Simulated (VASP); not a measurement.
# CeCoSi (P4/nmm) in VASP: single point with PBEsol

Aim: the single point of CeCoSi with PBEsol.

Program: VASP 6.6.1. These are calculated values, not measurements. Logs are shortened: lines on timing, memory, paths and dates and some standing lists are left out, and cuts for length are marked.

### Step 1. The cell of the first run

It takes space group P4/nmm (No. 129, tetragonal). Conventional cell: a = 4.024 Å, b = 4.024 Å, c = 6.843 Å, α = 90.00°, β = 90.00°, γ = 90.00°. Ce (site symmetry 4mm) has 4 Co at 2.96 Å and 6 Si at 3.02 to 3.52 Å and 8 Ce at 3.79 to 4.02 Å within 4.1 Å. Co (site symmetry -4m2) has 4 Si at 2.32 Å and 4 Co at 2.85 Å and 4 Ce at 2.96 Å within 3.1 Å. Within 3.1 Å of Si (site symmetry 4mm) lie 4 Co at 2.32 Å and 4 Ce at 3.02 Å.

### Step 2. Single point, PBEsol, collinear spin, antiferromagnetic start

The input, INCAR:

```
SYSTEM = CeCoSi
PREC     = Accurate       ! precision mode
ENCUT    = 520            ! plane-wave cutoff, eV
EDIFF    = 1E-7           ! SCF threshold, eV
ISMEAR   = 0              ! smearing method
SIGMA    = 0.1            ! smearing width, eV
LREAL    = .FALSE.        ! projectors in reciprocal space
LASPH    = .TRUE.         ! aspherical terms in the spheres
NELM     = 150            ! most SCF steps
ALGO     = Normal         ! electronic algorithm
ISIF     = 2              ! what is computed and relaxed
LWAVE    = .FALSE.        ! write WAVECAR
LCHARG   = .FALSE.        ! write CHGCAR
ISPIN    = 2              ! spin polarisation
MAGMOM   = 1 -1 3 -3 0 0  ! initial moments
LORBIT   = 11             ! projections on sites
LMAXMIX  = 6              ! l up to which the mixer works
GGA      = PS             ! functional
NBANDS   = 38             ! bands
```

The input, KPOINTS:

```
regular mesh
0
G
  4 4 4
  0 0 0
```

The input, POSCAR:

```
CeCoSi
1.0
    4.0243324000      0.0000000000      0.0000000000
    0.0000000000      4.0243324000      0.0000000000
    0.0000000000      0.0000000000      6.8434315300
Ce Co Si
2 2 2
Direct
    0.0000000000      0.5000000000      0.3167680400
    0.5000000000      0.0000000000      0.6832319600
    0.0000000000      0.0000000000      0.0000000000
    0.5000000000      0.5000000000      0.0000000000
    0.0000000000      0.5000000000      0.8306346900
    0.5000000000      0.0000000000      0.1693653100
```

Potentials or basis: VASP PAW PBE potentials, release 64 (Ce, Co, Si).

Command:

```bash
cat potpaw_PBE.64/Ce/POTCAR potpaw_PBE.64/Co/POTCAR potpaw_PBE.64/Si/POTCAR > POTCAR
mpirun -np 1 vasp_std > vasp.out
```

OUTCAR:

```text
SYSTEM = CeCoSi
   PREC = Accurate
   ENCUT = 520
   EDIFF = 1E-7
   ISMEAR = 0
   LREAL = .FALSE.
   LASPH = .TRUE.
   NELM = 150
   ISIF = 2
   ISPIN = 2
   LORBIT = 11
   GGA = PS

 ion  position               nearest neighbor table
   1  0.000  0.500  0.317-   3 2.96   4 2.96   3 2.96   4 2.96   6 3.02   6 3.02   6 3.02   6 3.02

   2  0.500  0.000  0.683-   3 2.96   4 2.96   4 2.96   3 2.96   5 3.02   5 3.02   5 3.02   5 3.02

   3  0.000  0.000  0.000-   5 2.32   6 2.32   5 2.32   6 2.32   4 2.85   4 2.85   4 2.85   4 2.85
                             2 2.96   1 2.96   2 2.96   1 2.96
   4  0.500  0.500  0.000-   5 2.32   6 2.32   6 2.32   5 2.32   3 2.85   3 2.85   3 2.85   3 2.85
                             1 2.96   2 2.96   2 2.96   1 2.96
   5  0.000  0.500  0.831-   3 2.32   4 2.32   3 2.32   4 2.32   2 3.02   2 3.02   2 3.02   2 3.02

   6  0.500  0.000  0.169-   3 2.32   4 2.32   4 2.32   3 2.32   1 3.02   1 3.02   1 3.02   1 3.02

  LATTYP: Found a simple tetragonal cell.
 ALAT       =     4.0243324000
 C/A-ratio  =     1.7005134889

  Lattice vectors:

 A1 = (   4.0243324000,   0.0000000000,   0.0000000000)
 A2 = (   0.0000000000,   4.0243324000,   0.0000000000)
 A3 = (   0.0000000000,   0.0000000000,   6.8434315300)

Analysis of symmetry for initial positions (statically):
=====================================================================
 Subroutine PRICEL returns:
 Original cell was already a primitive cell.

 Routine SETGRP: Setting up the symmetry group for a
 simple tetragonal supercell.

 Subroutine GETGRP returns: Found 16 space group operations
 (whereof  8 operations were pure point group operations)
 out of a pool of 16 trial point group operations.

The static configuration has the point symmetry D_2d.
 The point group associated with its full space group is D_4h.

Analysis of symmetry for dynamics (positions and initial velocities):
=====================================================================
 Subroutine PRICEL returns:
 Original cell was already a primitive cell.

 Routine SETGRP: Setting up the symmetry group for a
 simple tetragonal supercell.

 Subroutine GETGRP returns: Found 16 space group operations
 (whereof  8 operations were pure point group operations)
 out of a pool of 16 trial point group operations.

The dynamic configuration has the point symmetry D_2d.
 The point group associated with its full space group is D_4h.

Analysis of structural, dynamic, and magnetic symmetry:
=====================================================================
 Subroutine PRICEL returns:
 Original cell was already a primitive cell.

 Routine SETGRP: Setting up the symmetry group for a
 simple tetragonal supercell.

 Subroutine GETGRP returns: Found  8 space group operations
 (whereof  4 operations were pure point group operations)
 out of a pool of 16 trial point group operations.

The overall configuration has the point symmetry C_2v.
 The point group associated with its full space group is D_2h.

 Subroutine INISYM returns: Found  8 space group operations
 (whereof  4 operations are pure point group operations),
 and found     1 'primitive' translations

----------------------------------------------------------------------------------------

                                     Primitive cell

  volume of cell :     110.8311

  direct lattice vectors                    reciprocal lattice vectors
     4.024332400  0.000000000  0.000000000     0.248488420  0.000000000  0.000000000
     0.000000000  4.024332400  0.000000000     0.000000000  0.248488420  0.000000000
     0.000000000  0.000000000  6.843431530     0.000000000  0.000000000  0.146125521

  length of vectors
     4.024332400  4.024332400  6.843431530     0.248488420  0.248488420  0.146125521

  position of ions in fractional coordinates (direct lattice)
     0.000000000  0.500000000  0.316768040
     0.500000000  0.000000000  0.683231960
     0.000000000  0.000000000  0.000000000
     0.500000000  0.500000000  0.000000000
     0.000000000  0.500000000  0.830634690
     0.500000000  0.000000000  0.169365310

  ion indices of the primitive-cell ions
   primitive index   ion index
                 1           1
                 2           2
                 3           3
                 4           4
                 5           5
                 6           6

----------------------------------------------------------------------------------------

 KPOINTS: regular mesh

Automatic generation of k-mesh.
 Grid dimensions read from file:
 generate k-points for:    4    4    4

 Generating k-lattice:

  Cartesian coordinates                     Fractional coordinates (reciprocal lattice)
     0.062122105  0.000000000  0.000000000     0.250000000  0.000000000  0.000000000
     0.000000000  0.062122105  0.000000000     0.000000000  0.250000000  0.000000000
     0.000000000  0.000000000  0.036531380     0.000000000  0.000000000  0.250000000

  Length of vectors
     0.062122105  0.062122105  0.036531380

  Shift w.r.t. Gamma in fractional coordinates (k-lattice)
     0.000000000  0.000000000  0.000000000

 Subroutine IBZKPT returns following result:
 ===========================================

 Found     27 irreducible k-points:

 Following reciprocal coordinates:
            Coordinates               Weight
  0.000000  0.000000  0.000000      1.000000
  0.250000  0.000000  0.000000      2.000000
  0.000000  0.250000  0.000000      2.000000
  0.500000  0.000000  0.000000      1.000000
  0.000000  0.500000  0.000000      1.000000
  0.250000  0.250000  0.000000      4.000000
[... 16 lines left out ...]
  0.000000  0.500000  0.500000      1.000000
  0.250000  0.250000  0.500000      4.000000
 [... further k-points ...]
   k-points           NKPTS =     27   k-points in BZ     NKDIM =     27   number of bands    NBANDS=     38
   number of dos      NEDOS =    301   number of ions     NIONS =      6
   total plane-waves  NPLWV =  48600
   dimension x,y,z NGX =    30 NGY =   30 NGZ =   54
   dimension x,y,z NGXF=    60 NGYF=   60 NGZF=  108
   ions per type =               2   2   2
   NGX,Y,Z   is equivalent  to a cutoff of  12.39, 12.39, 13.12 a.u.
   NGXF,Y,Z  is equivalent  to a cutoff of  24.79, 24.79, 26.24 a.u.
 SYSTEM =  CeCoSi
   PREC   = accura    normal or accurate (medium, high low for compatibility)
   ISTART =      0    job   : 0-new  1-cont  2-samecut
   ICHARG =      2    charge: 1-file 2-atom 10-const
   ISPIN  =      2    spin polarized calculation?
   LNONCOLLINEAR =      F non collinear calculations
   LSORBIT =      F    spin-orbit coupling
   LASPH  =      T    aspherical Exc in radial PAW
   ENCUT  =  520.0 eV  38.22 Ry    6.18 a.u.   7.48  7.48 12.72*2*pi/ulx,y,z
   NELM   =    150;   NELMIN=  2; NELMDL= -5     # of ELM steps
   EDIFF  = 0.1E-06   stopping-criterion for ELM
   LREAL  =      F    real-space projection
   EDIFFG = 0.1E-05   stopping-criterion for IOM
   NSW    =      0    number of steps for IOM
   IBRION =     -1    ionic relax: 0-MD 1-quasi-New 2-CG
   NFREE  =      0    steps in history (QN), initial steepest desc. (CG)
   ISIF   =      2    stress and relaxation
   ISYM   =      2    0-nonsym 1-usesym 2-fastsym
   POTIM  = 0.5000    time-step for ionic-motion
   TEBEG  =    0.0;   TEEND  =   0.0 temperature during run
   PSTRESS=    0.0 pullay stress
   NELECT =      50.0000    total number of electrons
   NUPDOWN=      -1.0000    fix difference up-down
   EMIN   =  10.00;   EMAX   =-10.00  energy-range for DOS
   EFERMI =   0.00;   METHOD = LEGACY
   ISMEAR =     0;   SIGMA  =   0.10  broadening in eV -4-tet -1-fermi 0-gaus
   EFERMI_NEDOS =   21; number of points for ismear=-14 and -15
   IALGO  =     38    algorithm
   IMIX   =      4    mixing-type and parameters
     AMIX     =   0.40;   BMIX     =  1.00
     AMIX_MAG =   1.60;   BMIX_MAG =  1.00
  volume/ion in A,a.u.               =      18.47       124.65
  Fermi-wavevector in a.u.,A,eV,Ry     =   1.255580  2.372702 21.449319  1.576480
  Thomas-Fermi vector in A             =   2.389329
   LORBIT       =     11    0 simple, 1 ext, 2 COOP (PROOUT), +10 PAW based schemes
   GGA     = PS    functional components
   LHFCALC =     F    Hartree Fock is set to
   AEXX    =    0.0000 exact exchange contribution
   IVDW    =     0    specifies the selected vdW correction
   LEPSILON=     F    determine dielectric tensor
   LRPA    =     F    only Hartree local field effects (RPA)
 spin polarized calculation
 Gauss-broadening in eV      SIGMA  =   0.10
  energy-cutoff  :      520.00
  volume of cell :      110.83
 maximum number of plane-waves:      3005
 NGX is ok and might be reduce to    30
   NGX = 15   NGY = 15   NGZ = 25

 number of electron      49.9999982 magnetization      -0.0000000

 number of electron      49.9999982 magnetization       0.0000000

 Free energy of the ion-electron system (eV)
  ---------------------------------------------------
  ext. energy  EPLUGINS =         0.00000000
  ---------------------------------------------------
  free energy    TOTEN  =       -43.96150339 eV

  energy without entropy =      -43.85442739  energy(sigma->0) =      -43.90796539

 E-fermi :   8.6894     XC(G=0): -11.3778

 val. band max:        8.6877127258   @ k =   0.5000   0.5000   0.5000
 cond. band min:       8.6897915774   @ k =   0.5000   0.0000   0.5000
 fundamental gap:      0.0020788516
 Fermi energy:         8.6894255667

 spin component 1

 k-point     1 :       0.0000    0.0000    0.0000
  band No.  band energies     occupation
      1     -25.8374      1.00000
      2     -25.7125      1.00000
      3      -8.9490      1.00000
      4      -8.5546      1.00000
      5      -8.5546      1.00000
      6      -8.4509      1.00000
[... 29 lines left out ...]
     36       9.2579      0.00000
     37       9.2956      0.00000
[... 918 lines left out ...]
     36       9.1870      0.00000
     37       9.2621      0.00000

 [... further k-points ...]

 spin component 2

 k-point     1 :       0.0000    0.0000    0.0000
  band No.  band energies     occupation
      1     -25.8374      1.00000
      2     -25.7125      1.00000
      3      -8.9490      1.00000
      4      -8.5546      1.00000
      5      -8.5546      1.00000
      6      -8.4509      1.00000
[... 29 lines left out ...]
     36       9.2579      0.00000
     37       9.2956      0.00000
[... 918 lines left out ...]
     36       9.1870      0.00000
     37       9.2621      0.00000

 [... further k-points ...]

 [bands above 37 left out]

------------------------ aborting loop because EDIFF is reached ----------------------------------------

  FORCE on cell =-STRESS in cart. coord.  units (eV):
  Direction    XX          YY          ZZ          XY          YZ          ZX
  --------------------------------------------------------------------------------------
  -------------------------------------------------------------------------------------
  Total       -3.4535717     -3.4531278     -2.6072094      0.0000000      0.0000000      0.0000000
  in kB      -49.9249269    -49.9185107    -37.6898914      0.0000000      0.0000000      0.0000000
  external PRESSURE =     -45.8444430 kB  Pullay stress =       0.0000000 kB

 VOLUME and BASIS-vectors are now :
 -----------------------------------------------------------------------------
  energy-cutoff  :      520.00
  volume of cell :      110.83
      direct lattice vectors                 reciprocal lattice vectors
     4.024332400  0.000000000  0.000000000     0.248488420  0.000000000  0.000000000
     0.000000000  4.024332400  0.000000000     0.000000000  0.248488420  0.000000000
     0.000000000  0.000000000  6.843431530     0.000000000  0.000000000  0.146125521

 POSITION                                       TOTAL-FORCE (eV/Angst)
 -----------------------------------------------------------------------------------
      0.00000      2.01217      2.16778         0.000000      0.000000     -0.015410
      2.01217      0.00000      4.67565         0.000000      0.000000      0.015410
      0.00000      0.00000      0.00000         0.000000      0.000000      0.000007
      2.01217      2.01217      0.00000         0.000000      0.000000     -0.000007
      0.00000      2.01217      5.68439         0.000000      0.000000     -0.292852
      2.01217      0.00000      1.15904         0.000000      0.000000      0.292852
 -----------------------------------------------------------------------------------
    total drift:                                0.000000      0.000000      0.000000

  FREE ENERGIE OF THE ION-ELECTRON SYSTEM (eV)
  ---------------------------------------------------
  free  energy   TOTEN  =       -43.9615033889 eV

  energy  without entropy=      -43.8544273877  energy(sigma->0) =      -43.90796539

 total charge

# of ion       s       p       d       f       tot
--------------------------------------------------
    1        2.040   5.663   0.987   0.965   9.655
    2        2.040   5.663   0.987   0.965   9.655
    3        0.477   0.544   7.430   0.000   8.451
    4        0.477   0.544   7.430   0.000   8.451
    5        0.768   0.909   0.000   0.000   1.677
    6        0.768   0.909   0.000   0.000   1.677
--------------------------------------------------
tot          6.569  14.233  16.833   1.930  39.566

 magnetization (x)

# of ion       s       p       d       f       tot
--------------------------------------------------
    1        0.000  -0.000   0.006   0.171   0.177
    2       -0.000   0.000  -0.006  -0.171  -0.177
    3        0.000  -0.000  -0.000   0.000  -0.000
    4       -0.000   0.000   0.000   0.000   0.000
    5        0.000   0.001   0.000   0.000   0.001
    6       -0.000  -0.001   0.000   0.000  -0.001
--------------------------------------------------
tot          0.000   0.000   0.000  -0.000  -0.000
```

Wall time 20 min (1 thread of Intel Xeon Platinum 8259CL at 2.50GHz (Skylake/Cascade Lake), shared host); peak memory 0.38 GiB.

What came out:

```
Free energy                                           : -43.9615 eV
Pressure                                              : -4.6 GPa
Largest force                                         : 0.293 eV/Å
Band gap on the k mesh                                : zero (filled and empty bands overlap)
Net moment                                            : 0.00 μB per cell
Site moments                                          : Ce +0.18, -0.18; Co -0.00, +0.00; Si +0.00, -0.00 μB
Valence electrons inside the program's atomic spheres : Ce 9.65; Co 8.45; Si 1.68
```

Forces on the atoms (eV/Å):
```
Ce   0.000  0.000 -0.015
Ce   0.000  0.000  0.015
Co   0.000  0.000  0.000
Co   0.000  0.000  0.000
Si   0.000  0.000 -0.293
Si   0.000  0.000  0.293
```

Caveat: the k points lie up to 0.39 Å⁻¹ apart; the magnetic or orbital state may not be the lowest; the PAW data sets were made with another functional, which shifts forces and pressure a little; spin-orbit coupling is left out, which moves the levels of the heavy elements; semilocal functionals describe open f shells poorly, which spoils levels, moments and volumes.
